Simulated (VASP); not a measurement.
# CdAg3 (Pm-3m) in VASP: single point with r2SCAN

Aim: the single point of CdAg3 with r2SCAN.

All numbers are computed with VASP 6.6.1; they aren't measurements. Logs are shortened: lines on timing, memory, paths and dates and some standing lists are left out, and cuts for length are marked.

**1. The cell of the first run**

It takes space group Pm-3m (No. 221, cubic). The conventional cell has a = 4.159 Å, b = 4.159 Å, c = 4.159 Å, α = 90.00°, β = 90.00°, γ = 90.00°. Cd (site symmetry m-3m) has 12 Ag at 2.94 Å within 3.9 Å. Within 3.9 Å of Ag (site symmetry 4/mmm) lie 4 Cd at 2.94 Å and 8 Ag at 2.94 Å.

**2. Single point, r2SCAN, collinear spin, zero start**

File POSCAR:

```
CdAg3
1.0
    4.1594188900      0.0000000000      0.0000000000
    0.0000000000      4.1594188900      0.0000000000
    0.0000000000      0.0000000000      4.1594188900
Cd Ag
1 3
Direct
    0.0000000000      0.0000000000      0.0000000000
    0.0000000000      0.5000000000      0.5000000000
    0.5000000000      0.0000000000      0.5000000000
    0.5000000000      0.5000000000      0.0000000000
```

File INCAR.step1:

```
PREC = Accurate
ENCUT = 550
ISMEAR = -1
SIGMA = 0.1
LREAL = F
LASPH = T
NELM = 200
ISPIN = 2
MAGMOM = 0 0 0 0
LMAXMIX = 4
NBANDS = 34
GGA = PE
ALGO = Normal
EDIFF = 1E-5
LWAVE = T
LCHARG = F
GGA_COMPAT = F
```

File INCAR.step2:

```
PREC = Accurate
ENCUT = 550
EDIFF = 1E-6
ISMEAR = -1
SIGMA = 0.1
LREAL = F
LASPH = T
NELM = 200
ALGO = Normal
ISIF = 2
LWAVE = F
LCHARG = F
ISPIN = 2
MAGMOM = 0 0 0 0
LORBIT = 11
LMAXMIX = 4
METAGGA = R2SCAN
LMIXTAU = T
NBANDS = 34
ISTART = 1
GGA_COMPAT = F
```

File KPOINTS:

```
Automatic mesh
0
Gamma
  5 5 5
```

Potentials or basis: VASP PAW PBE potentials, release 64 (Cd, Ag).

Launch:

```
$ cat potpaw_PBE.64/Cd/POTCAR potpaw_PBE.64/Ag/POTCAR > POTCAR
$ cp INCAR.step1 INCAR
$ mpirun -np 1 vasp_std > vasp.out
$ cp INCAR.step2 INCAR
$ mpirun -np 1 vasp_std > vasp.out
```

OUTCAR:

```text
PREC = Accurate
   ENCUT = 550
   EDIFF = 1E-6
   ISMEAR = -1
   LREAL = F
   LASPH = T
   NELM = 200
   ISIF = 2
   ISPIN = 2
   LORBIT = 11
   METAGGA = R2SCAN
   ISTART = 1

 ion  position               nearest neighbor table
   1  0.000  0.000  0.000-   2 2.94   3 2.94   4 2.94   2 2.94   3 2.94   2 2.94   4 2.94   2 2.94
                             3 2.94   4 2.94   3 2.94   4 2.94
   2  0.000  0.500  0.500-   1 2.94   3 2.94   4 2.94   1 2.94   4 2.94   1 2.94   3 2.94   1 2.94
                             3 2.94   4 2.94   4 2.94   3 2.94
   3  0.500  0.000  0.500-   1 2.94   2 2.94   4 2.94   1 2.94   4 2.94   2 2.94   4 2.94   4 2.94
                             1 2.94   2 2.94   1 2.94   2 2.94
   4  0.500  0.500  0.000-   1 2.94   2 2.94   3 2.94   2 2.94   3 2.94   1 2.94   3 2.94   3 2.94
                             1 2.94   2 2.94   2 2.94   1 2.94

  LATTYP: Found a simple cubic cell.
 ALAT       =     4.1594188900

  Lattice vectors:

 A1 = (   4.1594188900,   0.0000000000,   0.0000000000)
 A2 = (   0.0000000000,   4.1594188900,   0.0000000000)
 A3 = (   0.0000000000,   0.0000000000,   4.1594188900)

Analysis of symmetry for initial positions (statically):
=====================================================================
 Subroutine PRICEL returns:
 Original cell was already a primitive cell.

 Routine SETGRP: Setting up the symmetry group for a
 simple cubic supercell.

 Subroutine GETGRP returns: Found 48 space group operations
 (whereof 48 operations were pure point group operations)
 out of a pool of 48 trial point group operations.

The static configuration has the point symmetry O_h .

Analysis of symmetry for dynamics (positions and initial velocities):
=====================================================================
 Subroutine PRICEL returns:
 Original cell was already a primitive cell.

 Routine SETGRP: Setting up the symmetry group for a
 simple cubic supercell.

 Subroutine GETGRP returns: Found 48 space group operations
 (whereof 48 operations were pure point group operations)
 out of a pool of 48 trial point group operations.

The dynamic configuration has the point symmetry O_h .

Analysis of structural, dynamic, and magnetic symmetry:
=====================================================================
 Subroutine PRICEL returns:
 Original cell was already a primitive cell.

 Routine SETGRP: Setting up the symmetry group for a
 simple cubic supercell.

 Subroutine GETGRP returns: Found 48 space group operations
 (whereof 48 operations were pure point group operations)
 out of a pool of 48 trial point group operations.

The overall configuration has the point symmetry O_h .

[... 118 lines left out ...]
 spin polarized calculation
  energy-cutoff  :      550.00
  volume of cell :       71.96
 maximum number of plane-waves:      2121
 NGX is ok and might be reduce to    32
   NGX = 15   NGY = 15   NGZ = 15

 number of electron      45.0000030 magnetization      -0.0000001

 number of electron      45.0000030 magnetization       0.0000000

 Free energy of the ion-electron system (eV)
  ---------------------------------------------------
  ext. energy  EPLUGINS =         0.00000000
  ---------------------------------------------------
  free energy    TOTEN  =       -84.43211314 eV

  energy without entropy =      -84.40923821  energy(sigma->0) =      -84.42067568

 E-fermi :   7.0069     XC(G=0): -12.7258

 val. band max:        6.9308259903   @ k =   0.2000   0.2000   0.2000
 cond. band min:       7.1920085174   @ k =   0.2000   0.2000   0.2000
 fundamental gap:      0.2611825271
 Fermi energy:         7.0068943670

 spin component 1

 k-point     1 :       0.0000    0.0000    0.0000
  band No.  band energies     occupation
      1      -2.6439      1.00000
      2      -2.6439      1.00000
      3      -2.5171      1.00000
      4      -2.5171      1.00000
      5      -2.5171      1.00000
      6      -1.6035      1.00000
[... 359 lines left out ...]
     33      22.7100      0.00000
     34      22.7121      0.00000
 Fermi energy:         7.0068943670

 spin component 2

 k-point     1 :       0.0000    0.0000    0.0000
  band No.  band energies     occupation
      1      -2.6439      1.00000
      2      -2.6439      1.00000
      3      -2.5171      1.00000
      4      -2.5171      1.00000
      5      -2.5171      1.00000
      6      -1.6035      1.00000
[... 359 lines left out ...]
     33      22.7100      0.00000
     34      22.7235      0.00000

------------------------ aborting loop because EDIFF is reached ----------------------------------------

  FORCE on cell =-STRESS in cart. coord.  units (eV):
  Direction    XX          YY          ZZ          XY          YZ          ZX
  --------------------------------------------------------------------------------------
  -------------------------------------------------------------------------------------
  Total       -0.1788656     -0.1788656     -0.1788656      0.0000000      0.0000000      0.0000000
  in kB       -3.9823493     -3.9823493     -3.9823493      0.0000000      0.0000000      0.0000000
  external PRESSURE =      -3.9823493 kB  Pullay stress =       0.0000000 kB

 VOLUME and BASIS-vectors are now :
 -----------------------------------------------------------------------------
  energy-cutoff  :      550.00
  volume of cell :       71.96
      direct lattice vectors                 reciprocal lattice vectors
     4.159418890  0.000000000  0.000000000     0.240418199  0.000000000  0.000000000
     0.000000000  4.159418890  0.000000000     0.000000000  0.240418199  0.000000000
     0.000000000  0.000000000  4.159418890     0.000000000  0.000000000  0.240418199

 POSITION                                       TOTAL-FORCE (eV/Angst)
 -----------------------------------------------------------------------------------
      0.00000      0.00000      0.00000         0.000000      0.000000      0.000000
      0.00000      2.07971      2.07971         0.000000      0.000000      0.000000
      2.07971      0.00000      2.07971         0.000000      0.000000      0.000000
      2.07971      2.07971      0.00000         0.000000      0.000000      0.000000
 -----------------------------------------------------------------------------------
    total drift:                                0.000000     -0.000000     -0.000000

  FREE ENERGIE OF THE ION-ELECTRON SYSTEM (eV)
  ---------------------------------------------------
  free  energy   TOTEN  =       -84.4321131394 eV

  energy  without entropy=      -84.4092382117  energy(sigma->0) =      -84.42067568

 total charge

# of ion       s       p       d       tot
------------------------------------------
    1        0.510   0.331   9.505  10.346
    2        0.433   0.306   9.162   9.901
    3        0.433   0.306   9.162   9.901
    4        0.433   0.306   9.162   9.901
--------------------------------------------------
tot          1.807   1.249  36.992  40.048

 magnetization (x)

# of ion       s       p       d       tot
------------------------------------------
    1       -0.000   0.000  -0.000  -0.000
    2       -0.000   0.000   0.000  -0.000
    3       -0.000   0.000   0.000  -0.000
    4       -0.000   0.000   0.000  -0.000
--------------------------------------------------
tot         -0.000   0.000   0.000  -0.000
```

OSZICAR.step1:

```text
N       E                     dE             d eps       ncg     rms          rms(c)
DAV:   1     0.340636031272E+03    0.34064E+03   -0.23922E+04  1376   0.138E+03
DAV:   2    -0.699665430717E+00   -0.34134E+03   -0.32163E+03  1432   0.342E+02
DAV:   3    -0.994661892324E+01   -0.92470E+01   -0.91919E+01  1516   0.643E+01
DAV:   4    -0.998576710114E+01   -0.39148E-01   -0.39127E-01  1470   0.394E+00
DAV:   5    -0.998605920754E+01   -0.29211E-03   -0.29210E-03  1476   0.363E-01    0.933E+00
DAV:   6    -0.919586964020E+01    0.79019E+00   -0.21572E+00  1494   0.118E+01    0.610E+00
DAV:   7    -0.915737542345E+01    0.38494E-01   -0.50503E-02  1462   0.222E+00    0.360E+00
DAV:   8    -0.914752300294E+01    0.98524E-02   -0.16341E-02  1494   0.899E-01    0.203E-01
DAV:   9    -0.914733181905E+01    0.19118E-03   -0.14564E-03  1442   0.350E-01    0.137E-01
DAV:  10    -0.914734432666E+01   -0.12508E-04   -0.13060E-04  1476   0.767E-02    0.266E-02
DAV:  11    -0.914735013148E+01   -0.58048E-05   -0.71185E-06   852   0.233E-02
   1 F= -.91473501E+01 E0= -.91357239E+01  d E =-.232525E-01  mag=     0.0000
```

Wall time 3 min (1 thread of Intel Xeon Platinum 8375C at 2.90GHz (Ice Lake), shared host); peak memory 0.23 GiB.

Results:

```
Free energy                                           : -84.4321 eV
Pressure                                              : -0.4 GPa
Net moment                                            : 0.00 μB per cell
Valence electrons inside the program's atomic spheres : Cd 10.35; Ag 9.90
```

Caveat: the PAW data sets were made with another functional, which shifts forces and pressure a little.
